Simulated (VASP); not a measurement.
AlSb (zinc blende): the bulk modulus from VASP (plane waves, PAW) at several levels of theory. Static lattice, third-order Birch-Murnaghan fit over five volumes. The measured value holds thermal and zero-point effects that the static calculation lacks.

| level | bulk modulus (GPa) | error against measurement |
|---|---|---|
| LDA | 56.6 | -2.8 % |
| PBE | 49.6 | -14.8 % |
| PBEsol | 53.9 | -7.5 % |
| RPBE | 46.3 | -20.4 % |
| AM05 | 52.3 | -10.1 % |
| PBE-D3(BJ) | 54.5 | -6.4 % |
| PBE-D4 | 54.9 | -5.7 % |
| optB88-vdW | 50.3 | -13.6 % |
| rev-vdW-DF2 | 51.2 | -12.0 % |
| revTPSS | 53.7 | -7.7 % |
| SCAN | 56.3 | -3.3 % |
| r2SCAN | 56.0 | -3.8 % |
| r2SCAN+rVV10 | 57.4 | -1.3 % |
| HSEsol | 60.6 | +4.1 % |
| PBE0 | 58.7 | +0.9 % |

Measured: 58.2 GPa (as given by Cormac Toher et al., Physical Review Materials (2017), arXiv:1611.05714).

The cell of the LDA run:

```
CELL_PARAMETERS angstrom
      0.00000     3.06041     3.06041
      3.06041     0.00000     3.06041
      3.06041     3.06041     0.00000
ATOMIC_POSITIONS crystal
  Al 0.00000 0.00000 0.00000
  Sb 0.25000 0.25000 0.25000
```

Only levels that ran to the end are used. Left out are those held back, those with too coarse a band path, GW runs whose mesh misses a band edge, hybrids' fits of cells that aren't cubic and levels without matching references; a question may draw on a part of the rest.

The compound is AlSb in the zinc blende structure.
